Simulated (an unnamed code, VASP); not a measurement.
**Sn in two plane-wave programs**

Wanted: the spread between two codes on one cell, functional and k mesh. The cell is taken from a series of runs on this material, whose earlier steps may have relaxed, scaled, displaced or heated it; both programs get it as it stands.

Program: the unnamed code. Level of theory: plane waves, with VASP 6.6.1 beside it; PBEsol. Results are calculated unless marked as measured.

### 1. Starting point

The structure is tetragonal, space group I4_1/amd (No. 141). Conventional cell: a = 4.690 Å, b = 4.690 Å, c = 6.278 Å, α = 90.00°, β = 90.00°, γ = 90.00°. Nearest to Sn lie 4 Sn at 2.82 Å. That group holds within 0.01 Å; judged at 0.001 Å it is C2/m (No. 12).

Structure file:

```xyz
2
Lattice="0.0000 3.3160 3.1389 3.3160 0.0000 3.1389 3.3160 3.3160 0.0000" Properties=species:S:1:pos:R:3 pbc="T T T"
Sn    3.3156    3.3156    3.1381
Sn    4.9745    4.9745    4.7091
```

### 2. VASP: zone-centre phonons, PBEsol

Second derivatives magnify differences that forces hide, and they need a tight electronic threshold.

Lines of VASP's logs that name or quote its potential files are left out.

INCAR

```
SYSTEM = Sn
PREC = Accurate
ENCUT = 500
EDIFF = 1E-08
NELM = 120
ISMEAR = 0
SIGMA = 0.015
LREAL = .FALSE.
ALGO = Normal
GGA = PS
NBANDS = 20
LORBIT = 11
LWAVE = .FALSE.
LCHARG = .FALSE.
ISIF = 2
ISYM = 2
IBRION = 8
LASPH = .TRUE.
GGA_COMPAT = .FALSE.
KPAR = 2
```

POSCAR

```
Sn
1.0
    0.0000000000      3.3160249710      3.1388805126
    3.3160249710      0.0000000000      3.1388805126
    3.3160249710      3.3160249710      0.0000000000
Sn
2
Direct
    0.4998728561      0.4998728561      0.4999886174
    0.7501271439      0.7501271439      0.7500113826
```

KPOINTS

```
Points of the shifted mesh
1728
Reciprocal
 0.0416666667  0.0416666667  0.0416666667 1
 0.0416666667  0.0416666667  0.1250000000 1
 0.0416666667  0.0416666667  0.2083333333 1
 0.0416666667  0.0416666667  0.2916666667 1
 0.0416666667  0.0416666667  0.3750000000 1
 0.0416666667  0.0416666667  0.4583333333 1
 0.0416666667  0.0416666667  0.5416666667 1
 0.0416666667  0.0416666667  0.6250000000 1
 0.0416666667  0.0416666667  0.7083333333 1
 0.0416666667  0.0416666667  0.7916666667 1
 0.0416666667  0.0416666667  0.8750000000 1
 0.0416666667  0.0416666667  0.9583333333 1
 0.0416666667  0.1250000000  0.0416666667 1
 0.0416666667  0.1250000000  0.1250000000 1
 0.0416666667  0.1250000000  0.2083333333 1
 0.0416666667  0.1250000000  0.2916666667 1
 0.0416666667  0.1250000000  0.3750000000 1
 0.0416666667  0.1250000000  0.4583333333 1
 0.0416666667  0.1250000000  0.5416666667 1
 0.0416666667  0.1250000000  0.6250000000 1
 0.0416666667  0.1250000000  0.7083333333 1
 0.0416666667  0.1250000000  0.7916666667 1
 0.0416666667  0.1250000000  0.8750000000 1
 0.0416666667  0.1250000000  0.9583333333 1
 0.0416666667  0.2083333333  0.0416666667 1
 0.0416666667  0.2083333333  0.1250000000 1
 0.0416666667  0.2083333333  0.2083333333 1
 0.0416666667  0.2083333333  0.2916666667 1
 0.0416666667  0.2083333333  0.3750000000 1
 0.0416666667  0.2083333333  0.4583333333 1
 0.0416666667  0.2083333333  0.5416666667 1
 0.0416666667  0.2083333333  0.6250000000 1
 0.0416666667  0.2083333333  0.7083333333 1
 0.0416666667  0.2083333333  0.7916666667 1
 0.0416666667  0.2083333333  0.8750000000 1
 0.0416666667  0.2083333333  0.9583333333 1
 0.0416666667  0.2916666667  0.0416666667 1
 0.0416666667  0.2916666667  0.1250000000 1
 0.0416666667  0.2916666667  0.2083333333 1
 0.0416666667  0.2916666667  0.2916666667 1
 0.0416666667  0.2916666667  0.3750000000 1
 0.0416666667  0.2916666667  0.4583333333 1
 0.0416666667  0.2916666667  0.5416666667 1
 0.0416666667  0.2916666667  0.6250000000 1
 0.0416666667  0.2916666667  0.7083333333 1
 0.0416666667  0.2916666667  0.7916666667 1
 0.0416666667  0.2916666667  0.8750000000 1
 0.0416666667  0.2916666667  0.9583333333 1
 0.0416666667  0.3750000000  0.0416666667 1
 0.0416666667  0.3750000000  0.1250000000 1
 0.0416666667  0.3750000000  0.2083333333 1
 0.0416666667  0.3750000000  0.2916666667 1
 0.0416666667  0.3750000000  0.3750000000 1
 0.0416666667  0.3750000000  0.4583333333 1
 0.0416666667  0.3750000000  0.5416666667 1
 0.0416666667  0.3750000000  0.6250000000 1
 0.0416666667  0.3750000000  0.7083333333 1
 0.0416666667  0.3750000000  0.7916666667 1
 0.0416666667  0.3750000000  0.8750000000 1
 0.0416666667  0.3750000000  0.9583333333 1
 0.0416666667  0.4583333333  0.0416666667 1
 0.0416666667  0.4583333333  0.1250000000 1
 0.0416666667  0.4583333333  0.2083333333 1
 0.0416666667  0.4583333333  0.2916666667 1
 0.0416666667  0.4583333333  0.3750000000 1
 0.0416666667  0.4583333333  0.4583333333 1
 0.0416666667  0.4583333333  0.5416666667 1
 0.0416666667  0.4583333333  0.6250000000 1
 0.0416666667  0.4583333333  0.7083333333 1
 0.0416666667  0.4583333333  0.7916666667 1
 0.0416666667  0.4583333333  0.8750000000 1
 0.0416666667  0.4583333333  0.9583333333 1
 0.0416666667  0.5416666667  0.0416666667 1
 0.0416666667  0.5416666667  0.1250000000 1
 0.0416666667  0.5416666667  0.2083333333 1
 0.0416666667  0.5416666667  0.2916666667 1
 0.0416666667  0.5416666667  0.3750000000 1
 0.0416666667  0.5416666667  0.4583333333 1
 0.0416666667  0.5416666667  0.5416666667 1
 0.0416666667  0.5416666667  0.6250000000 1
 0.0416666667  0.5416666667  0.7083333333 1
 0.0416666667  0.5416666667  0.7916666667 1
 0.0416666667  0.5416666667  0.8750000000 1
 0.0416666667  0.5416666667  0.9583333333 1
 0.0416666667  0.6250000000  0.0416666667 1
 0.0416666667  0.6250000000  0.1250000000 1
 0.0416666667  0.6250000000  0.2083333333 1
 0.0416666667  0.6250000000  0.2916666667 1
 0.0416666667  0.6250000000  0.3750000000 1
 0.0416666667  0.6250000000  0.4583333333 1
 0.0416666667  0.6250000000  0.5416666667 1
 0.0416666667  0.6250000000  0.6250000000 1
 0.0416666667  0.6250000000  0.7083333333 1
 0.0416666667  0.6250000000  0.7916666667 1
 0.0416666667  0.6250000000  0.8750000000 1
 0.0416666667  0.6250000000  0.9583333333 1
 0.0416666667  0.7083333333  0.0416666667 1
 0.0416666667  0.7083333333  0.1250000000 1
 0.0416666667  0.7083333333  0.2083333333 1
 0.0416666667  0.7083333333  0.2916666667 1
 0.0416666667  0.7083333333  0.3750000000 1
 0.0416666667  0.7083333333  0.4583333333 1
 0.0416666667  0.7083333333  0.5416666667 1
 0.0416666667  0.7083333333  0.6250000000 1
 0.0416666667  0.7083333333  0.7083333333 1
 0.0416666667  0.7083333333  0.7916666667 1
 0.0416666667  0.7083333333  0.8750000000 1
 0.0416666667  0.7083333333  0.9583333333 1
 0.0416666667  0.7916666667  0.0416666667 1
 0.0416666667  0.7916666667  0.1250000000 1
 0.0416666667  0.7916666667  0.2083333333 1
 0.0416666667  0.7916666667  0.2916666667 1
[... 1390 lines left out ...]
 0.8750000000  0.4583333333  0.1250000000 1
 0.8750000000  0.4583333333  0.2083333333 1
 0.8750000000  0.4583333333  0.2916666667 1
 0.8750000000  0.4583333333  0.3750000000 1
 0.8750000000  0.4583333333  0.4583333333 1
 0.8750000000  0.4583333333  0.5416666667 1
 0.8750000000  0.4583333333  0.6250000000 1
 0.8750000000  0.4583333333  0.7083333333 1
 0.8750000000  0.4583333333  0.7916666667 1
 0.8750000000  0.4583333333  0.8750000000 1
 0.8750000000  0.4583333333  0.9583333333 1
 0.8750000000  0.5416666667  0.0416666667 1
 0.8750000000  0.5416666667  0.1250000000 1
 0.8750000000  0.5416666667  0.2083333333 1
 0.8750000000  0.5416666667  0.2916666667 1
 0.8750000000  0.5416666667  0.3750000000 1
 0.8750000000  0.5416666667  0.4583333333 1
 0.8750000000  0.5416666667  0.5416666667 1
 0.8750000000  0.5416666667  0.6250000000 1
 0.8750000000  0.5416666667  0.7083333333 1
 0.8750000000  0.5416666667  0.7916666667 1
 0.8750000000  0.5416666667  0.8750000000 1
 0.8750000000  0.5416666667  0.9583333333 1
 0.8750000000  0.6250000000  0.0416666667 1
 0.8750000000  0.6250000000  0.1250000000 1
 0.8750000000  0.6250000000  0.2083333333 1
 0.8750000000  0.6250000000  0.2916666667 1
 0.8750000000  0.6250000000  0.3750000000 1
 0.8750000000  0.6250000000  0.4583333333 1
 0.8750000000  0.6250000000  0.5416666667 1
 0.8750000000  0.6250000000  0.6250000000 1
 0.8750000000  0.6250000000  0.7083333333 1
 0.8750000000  0.6250000000  0.7916666667 1
 0.8750000000  0.6250000000  0.8750000000 1
 0.8750000000  0.6250000000  0.9583333333 1
 0.8750000000  0.7083333333  0.0416666667 1
 0.8750000000  0.7083333333  0.1250000000 1
 0.8750000000  0.7083333333  0.2083333333 1
 0.8750000000  0.7083333333  0.2916666667 1
 0.8750000000  0.7083333333  0.3750000000 1
 0.8750000000  0.7083333333  0.4583333333 1
 0.8750000000  0.7083333333  0.5416666667 1
 0.8750000000  0.7083333333  0.6250000000 1
 0.8750000000  0.7083333333  0.7083333333 1
 0.8750000000  0.7083333333  0.7916666667 1
 0.8750000000  0.7083333333  0.8750000000 1
 0.8750000000  0.7083333333  0.9583333333 1
 0.8750000000  0.7916666667  0.0416666667 1
 0.8750000000  0.7916666667  0.1250000000 1
 0.8750000000  0.7916666667  0.2083333333 1
 0.8750000000  0.7916666667  0.2916666667 1
 0.8750000000  0.7916666667  0.3750000000 1
 0.8750000000  0.7916666667  0.4583333333 1
 0.8750000000  0.7916666667  0.5416666667 1
 0.8750000000  0.7916666667  0.6250000000 1
 0.8750000000  0.7916666667  0.7083333333 1
 0.8750000000  0.7916666667  0.7916666667 1
 0.8750000000  0.7916666667  0.8750000000 1
 0.8750000000  0.7916666667  0.9583333333 1
 0.8750000000  0.8750000000  0.0416666667 1
 0.8750000000  0.8750000000  0.1250000000 1
 0.8750000000  0.8750000000  0.2083333333 1
 0.8750000000  0.8750000000  0.2916666667 1
 0.8750000000  0.8750000000  0.3750000000 1
 0.8750000000  0.8750000000  0.4583333333 1
 0.8750000000  0.8750000000  0.5416666667 1
 0.8750000000  0.8750000000  0.6250000000 1
 0.8750000000  0.8750000000  0.7083333333 1
 0.8750000000  0.8750000000  0.7916666667 1
 0.8750000000  0.8750000000  0.8750000000 1
 0.8750000000  0.8750000000  0.9583333333 1
 0.8750000000  0.9583333333  0.0416666667 1
 0.8750000000  0.9583333333  0.1250000000 1
 0.8750000000  0.9583333333  0.2083333333 1
 0.8750000000  0.9583333333  0.2916666667 1
 0.8750000000  0.9583333333  0.3750000000 1
 0.8750000000  0.9583333333  0.4583333333 1
 0.8750000000  0.9583333333  0.5416666667 1
 0.8750000000  0.9583333333  0.6250000000 1
 0.8750000000  0.9583333333  0.7083333333 1
 0.8750000000  0.9583333333  0.7916666667 1
 0.8750000000  0.9583333333  0.8750000000 1
 0.8750000000  0.9583333333  0.9583333333 1
 0.9583333333  0.0416666667  0.0416666667 1
 0.9583333333  0.0416666667  0.1250000000 1
 0.9583333333  0.0416666667  0.2083333333 1
 0.9583333333  0.0416666667  0.2916666667 1
 0.9583333333  0.0416666667  0.3750000000 1
 0.9583333333  0.0416666667  0.4583333333 1
 0.9583333333  0.0416666667  0.5416666667 1
 0.9583333333  0.0416666667  0.6250000000 1
 0.9583333333  0.0416666667  0.7083333333 1
 0.9583333333  0.0416666667  0.7916666667 1
 0.9583333333  0.0416666667  0.8750000000 1
 0.9583333333  0.0416666667  0.9583333333 1
 0.9583333333  0.1250000000  0.0416666667 1
 0.9583333333  0.1250000000  0.1250000000 1
 0.9583333333  0.1250000000  0.2083333333 1
 0.9583333333  0.1250000000  0.2916666667 1
 0.9583333333  0.1250000000  0.3750000000 1
 0.9583333333  0.1250000000  0.4583333333 1
 0.9583333333  0.1250000000  0.5416666667 1
 0.9583333333  0.1250000000  0.6250000000 1
 0.9583333333  0.1250000000  0.7083333333 1
 0.9583333333  0.1250000000  0.7916666667 1
 0.9583333333  0.1250000000  0.8750000000 1
 0.9583333333  0.1250000000  0.9583333333 1
 0.9583333333  0.2083333333  0.0416666667 1
 0.9583333333  0.2083333333  0.1250000000 1
 0.9583333333  0.2083333333  0.2083333333 1
 0.9583333333  0.2083333333  0.2916666667 1
 0.9583333333  0.2083333333  0.3750000000 1
 0.9583333333  0.2083333333  0.4583333333 1
 0.9583333333  0.2083333333  0.5416666667 1
 0.9583333333  0.2083333333  0.6250000000 1
 0.9583333333  0.2083333333  0.7083333333 1
 0.9583333333  0.2083333333  0.7916666667 1
 0.9583333333  0.2083333333  0.8750000000 1
 0.9583333333  0.2083333333  0.9583333333 1
 0.9583333333  0.2916666667  0.0416666667 1
 0.9583333333  0.2916666667  0.1250000000 1
 0.9583333333  0.2916666667  0.2083333333 1
 0.9583333333  0.2916666667  0.2916666667 1
 0.9583333333  0.2916666667  0.3750000000 1
 0.9583333333  0.2916666667  0.4583333333 1
 0.9583333333  0.2916666667  0.5416666667 1
 0.9583333333  0.2916666667  0.6250000000 1
 0.9583333333  0.2916666667  0.7083333333 1
 0.9583333333  0.2916666667  0.7916666667 1
 0.9583333333  0.2916666667  0.8750000000 1
 0.9583333333  0.2916666667  0.9583333333 1
 0.9583333333  0.3750000000  0.0416666667 1
 0.9583333333  0.3750000000  0.1250000000 1
 0.9583333333  0.3750000000  0.2083333333 1
 0.9583333333  0.3750000000  0.2916666667 1
 0.9583333333  0.3750000000  0.3750000000 1
 0.9583333333  0.3750000000  0.4583333333 1
 0.9583333333  0.3750000000  0.5416666667 1
 0.9583333333  0.3750000000  0.6250000000 1
 0.9583333333  0.3750000000  0.7083333333 1
 0.9583333333  0.3750000000  0.7916666667 1
 0.9583333333  0.3750000000  0.8750000000 1
 0.9583333333  0.3750000000  0.9583333333 1
 0.9583333333  0.4583333333  0.0416666667 1
 0.9583333333  0.4583333333  0.1250000000 1
 0.9583333333  0.4583333333  0.2083333333 1
 0.9583333333  0.4583333333  0.2916666667 1
 0.9583333333  0.4583333333  0.3750000000 1
 0.9583333333  0.4583333333  0.4583333333 1
 0.9583333333  0.4583333333  0.5416666667 1
 0.9583333333  0.4583333333  0.6250000000 1
 0.9583333333  0.4583333333  0.7083333333 1
 0.9583333333  0.4583333333  0.7916666667 1
 0.9583333333  0.4583333333  0.8750000000 1
 0.9583333333  0.4583333333  0.9583333333 1
 0.9583333333  0.5416666667  0.0416666667 1
 0.9583333333  0.5416666667  0.1250000000 1
 0.9583333333  0.5416666667  0.2083333333 1
 0.9583333333  0.5416666667  0.2916666667 1
 0.9583333333  0.5416666667  0.3750000000 1
 0.9583333333  0.5416666667  0.4583333333 1
 0.9583333333  0.5416666667  0.5416666667 1
 0.9583333333  0.5416666667  0.6250000000 1
 0.9583333333  0.5416666667  0.7083333333 1
 0.9583333333  0.5416666667  0.7916666667 1
 0.9583333333  0.5416666667  0.8750000000 1
 0.9583333333  0.5416666667  0.9583333333 1
 0.9583333333  0.6250000000  0.0416666667 1
 0.9583333333  0.6250000000  0.1250000000 1
 0.9583333333  0.6250000000  0.2083333333 1
 0.9583333333  0.6250000000  0.2916666667 1
 0.9583333333  0.6250000000  0.3750000000 1
 0.9583333333  0.6250000000  0.4583333333 1
 0.9583333333  0.6250000000  0.5416666667 1
 0.9583333333  0.6250000000  0.6250000000 1
 0.9583333333  0.6250000000  0.7083333333 1
 0.9583333333  0.6250000000  0.7916666667 1
 0.9583333333  0.6250000000  0.8750000000 1
 0.9583333333  0.6250000000  0.9583333333 1
 0.9583333333  0.7083333333  0.0416666667 1
 0.9583333333  0.7083333333  0.1250000000 1
 0.9583333333  0.7083333333  0.2083333333 1
 0.9583333333  0.7083333333  0.2916666667 1
 0.9583333333  0.7083333333  0.3750000000 1
 0.9583333333  0.7083333333  0.4583333333 1
 0.9583333333  0.7083333333  0.5416666667 1
 0.9583333333  0.7083333333  0.6250000000 1
 0.9583333333  0.7083333333  0.7083333333 1
 0.9583333333  0.7083333333  0.7916666667 1
 0.9583333333  0.7083333333  0.8750000000 1
 0.9583333333  0.7083333333  0.9583333333 1
 0.9583333333  0.7916666667  0.0416666667 1
 0.9583333333  0.7916666667  0.1250000000 1
 0.9583333333  0.7916666667  0.2083333333 1
 0.9583333333  0.7916666667  0.2916666667 1
 0.9583333333  0.7916666667  0.3750000000 1
 0.9583333333  0.7916666667  0.4583333333 1
 0.9583333333  0.7916666667  0.5416666667 1
 0.9583333333  0.7916666667  0.6250000000 1
 0.9583333333  0.7916666667  0.7083333333 1
 0.9583333333  0.7916666667  0.7916666667 1
 0.9583333333  0.7916666667  0.8750000000 1
 0.9583333333  0.7916666667  0.9583333333 1
 0.9583333333  0.8750000000  0.0416666667 1
 0.9583333333  0.8750000000  0.1250000000 1
 0.9583333333  0.8750000000  0.2083333333 1
 0.9583333333  0.8750000000  0.2916666667 1
 0.9583333333  0.8750000000  0.3750000000 1
 0.9583333333  0.8750000000  0.4583333333 1
 0.9583333333  0.8750000000  0.5416666667 1
 0.9583333333  0.8750000000  0.6250000000 1
 0.9583333333  0.8750000000  0.7083333333 1
 0.9583333333  0.8750000000  0.7916666667 1
 0.9583333333  0.8750000000  0.8750000000 1
 0.9583333333  0.8750000000  0.9583333333 1
 0.9583333333  0.9583333333  0.0416666667 1
 0.9583333333  0.9583333333  0.1250000000 1
 0.9583333333  0.9583333333  0.2083333333 1
 0.9583333333  0.9583333333  0.2916666667 1
 0.9583333333  0.9583333333  0.3750000000 1
 0.9583333333  0.9583333333  0.4583333333 1
 0.9583333333  0.9583333333  0.5416666667 1
 0.9583333333  0.9583333333  0.6250000000 1
 0.9583333333  0.9583333333  0.7083333333 1
 0.9583333333  0.9583333333  0.7916666667 1
 0.9583333333  0.9583333333  0.8750000000 1
 0.9583333333  0.9583333333  0.9583333333 1
```

PAW data sets: Sn_d (PBE family, release 64).

On the command line:

```console
mpirun -np 2 vasp_std
```

Numbers of over 12 decimals in the logs are rounded to 6 here.

The log of the run:

```text
[banner, memory and clock lines left out]
running    2 mpi-ranks, on    1 nodes
[...]
|                                                                             |
|               ----> ADVICE to this user running VASP <----                  |
|                                                                             |
|     You enforced a specific xc type in the INCAR file but a different       |
|     [... a line on the potential file left out ...]
|     I HOPE YOU KNOW WHAT YOU ARE DOING!                                     |
|                                                                             |

 LDA part: xc-table for (Slater+PW92), standard interpolation
 POSCAR, INCAR and KPOINTS ok, starting setup
[...]
entering main loop
       N       E                     dE             d eps       ncg     rms          rms(c)
DAV:   1     0.220577125507E+03    0.22058E+03   -0.14753E+04 69544   0.198E+03
DAV:   2     0.146385481099E+02   -0.20594E+03   -0.20217E+03 69360   0.439E+02
DAV:   3    -0.781394591086E+01   -0.22452E+02   -0.22316E+02 79148   0.142E+02
DAV:   4    -0.852904109317E+01   -0.71510E+00   -0.71471E+00 78388   0.285E+01
DAV:   5    -0.855391758899E+01   -0.24876E-01   -0.24876E-01 95376   0.518E+00    0.322E+00
DAV:   6    -0.848414666900E+01    0.69771E-01   -0.43671E-02 93240   0.278E+00    0.182E+00
DAV:   7    -0.845058984738E+01    0.33557E-01   -0.54189E-02 78444   0.264E+00    0.166E-01
DAV:   8    -0.845154379757E+01   -0.95395E-03   -0.72942E-03 76108   0.104E+00    0.540E-02
DAV:   9    -0.845178784505E+01   -0.24405E-03   -0.35080E-04 85180   0.149E-01    0.106E-02
DAV:  10    -0.845179987755E+01   -0.12032E-04   -0.19994E-05 83720   0.406E-02    0.508E-03
DAV:  11    -0.845180151517E+01   -0.16376E-05   -0.26221E-06 75488   0.130E-02    0.757E-04
DAV:  12    -0.845180140058E+01    0.11458E-06   -0.19818E-07 84056   0.528E-03    0.351E-04
DAV:  13    -0.845180138030E+01    0.20280E-07   -0.12974E-08 61400   0.933E-04    0.672E-05
DAV:  14    -0.845180138919E+01   -0.88903E-08   -0.15306E-09 43060   0.429E-04
   1 F= -.84518014E+01 E0= -.84517897E+01  d E =-.232956E-04
 Linear response reoptimize wavefunctions to high precision
DAV:   1    -0.845180138758E+01    0.16144E-08   -0.64801E-10 45084   0.320E-04
DAV:   2    -0.845180138761E+01   -0.30923E-10   -0.30875E-10 39692   0.199E-04
 Linear response DOF=           2
 Linear response progress:
  Degree of freedom:   1/  2
       N       E                     dE             d eps       ncg     rms          rms(c)
RMM:   1    -0.214275974949E+00   -0.21428E+00    0.53827E-01 86688   0.994E+00
RMM:   2    -0.220911548631E+00   -0.66356E-02   -0.19879E-02121132   0.117E+00    0.711E-02
RMM:   3    -0.221074074095E+00   -0.16253E-03   -0.16337E-03127668   0.325E-01    0.333E-02
RMM:   4    -0.220976618949E+00    0.97455E-04   -0.11402E-04127080   0.981E-02    0.113E-02
RMM:   5    -0.220966866832E+00    0.97521E-05   -0.15907E-05130043   0.330E-02    0.384E-03
RMM:   6    -0.220966162386E+00    0.70445E-06   -0.13474E-06128115   0.959E-03    0.179E-03
RMM:   7    -0.220963563573E+00    0.25988E-05   -0.27094E-07128145   0.351E-03    0.297E-04
RMM:   8    -0.220961060377E+00    0.25032E-05   -0.20897E-08132615   0.127E-03    0.222E-04
[...]
RMM:  13    -0.220959399315E+00    0.22605E-07    0.21579E-08136838   0.463E-05    0.304E-06
RMM:  14    -0.220959377727E+00    0.21588E-07    0.11102E-08142680   0.355E-05    0.102E-06
RMM:  15    -0.220959361293E+00    0.16433E-07    0.41756E-09136729   0.300E-05    0.144E-07
RMM:  16    -0.220959359375E+00    0.19180E-08   -0.14134E-10106964   0.269E-05    0.166E-07
 first order change of Fermi-energy  -0.24022E+00
 force on displaced ion       1 direction 1 :  -7.477  -0.009  -0.006
 Linear response progress:
  Degree of freedom:   2/  2
       N       E                     dE             d eps       ncg     rms          rms(c)
RMM:   1    -0.213833941191E+00   -0.21383E+00    0.59709E-01 86564   0.102E+01
RMM:   2    -0.220513626980E+00   -0.66797E-02   -0.19688E-02120982   0.116E+00    0.681E-02
RMM:   3    -0.220648528160E+00   -0.13490E-03   -0.16210E-03127720   0.323E-01    0.315E-02
RMM:   4    -0.220529670803E+00    0.11886E-03   -0.11441E-04125604   0.983E-02    0.111E-02
RMM:   5    -0.220511944104E+00    0.17727E-04   -0.16380E-05129817   0.329E-02    0.405E-03
RMM:   6    -0.220512856682E+00   -0.91258E-06   -0.14526E-06128137   0.944E-03    0.181E-03
RMM:   7    -0.220511489135E+00    0.13675E-05   -0.19624E-07127727   0.331E-03    0.397E-04
RMM:   8    -0.220509150226E+00    0.23389E-05   -0.27933E-08131875   0.117E-03    0.272E-04
RMM:   9    -0.220507339607E+00    0.18106E-05   -0.12339E-08130893   0.480E-04    0.600E-05
RMM:  10    -0.220507664165E+00   -0.32456E-06   -0.79498E-09138714   0.192E-04    0.284E-05
RMM:  11    -0.220507718310E+00   -0.54145E-07    0.12862E-09132663   0.101E-04    0.471E-06
RMM:  12    -0.220507726723E+00   -0.84132E-08    0.41969E-09142238   0.577E-05    0.378E-06
 first order change of Fermi-energy  -0.14833E+00
 force on displaced ion       1 direction 3 :  -0.011  -0.011  -7.545
 Linear response finished
```

Hardware: 2 MPI ranks of Intel Xeon Platinum 8488C (Sapphire Rapids), shared host.

[end of part 1 of 2]

[Lines on the potential files, build, host, timing and source positions are cut from VASP's logs without a mark.]

[Logs are printed without paths, hosts, clocks, repeated set-up lines and the standing remarks that a program may print on its own settings, such as how far it seeks lower states.]

[Hosts, paths, dates, database ids (printed as entryN), source tags and the programs' standing remarks are cut or masked in the printed files.]

[VASP runs that did not converge can be left out without a line of their own.]
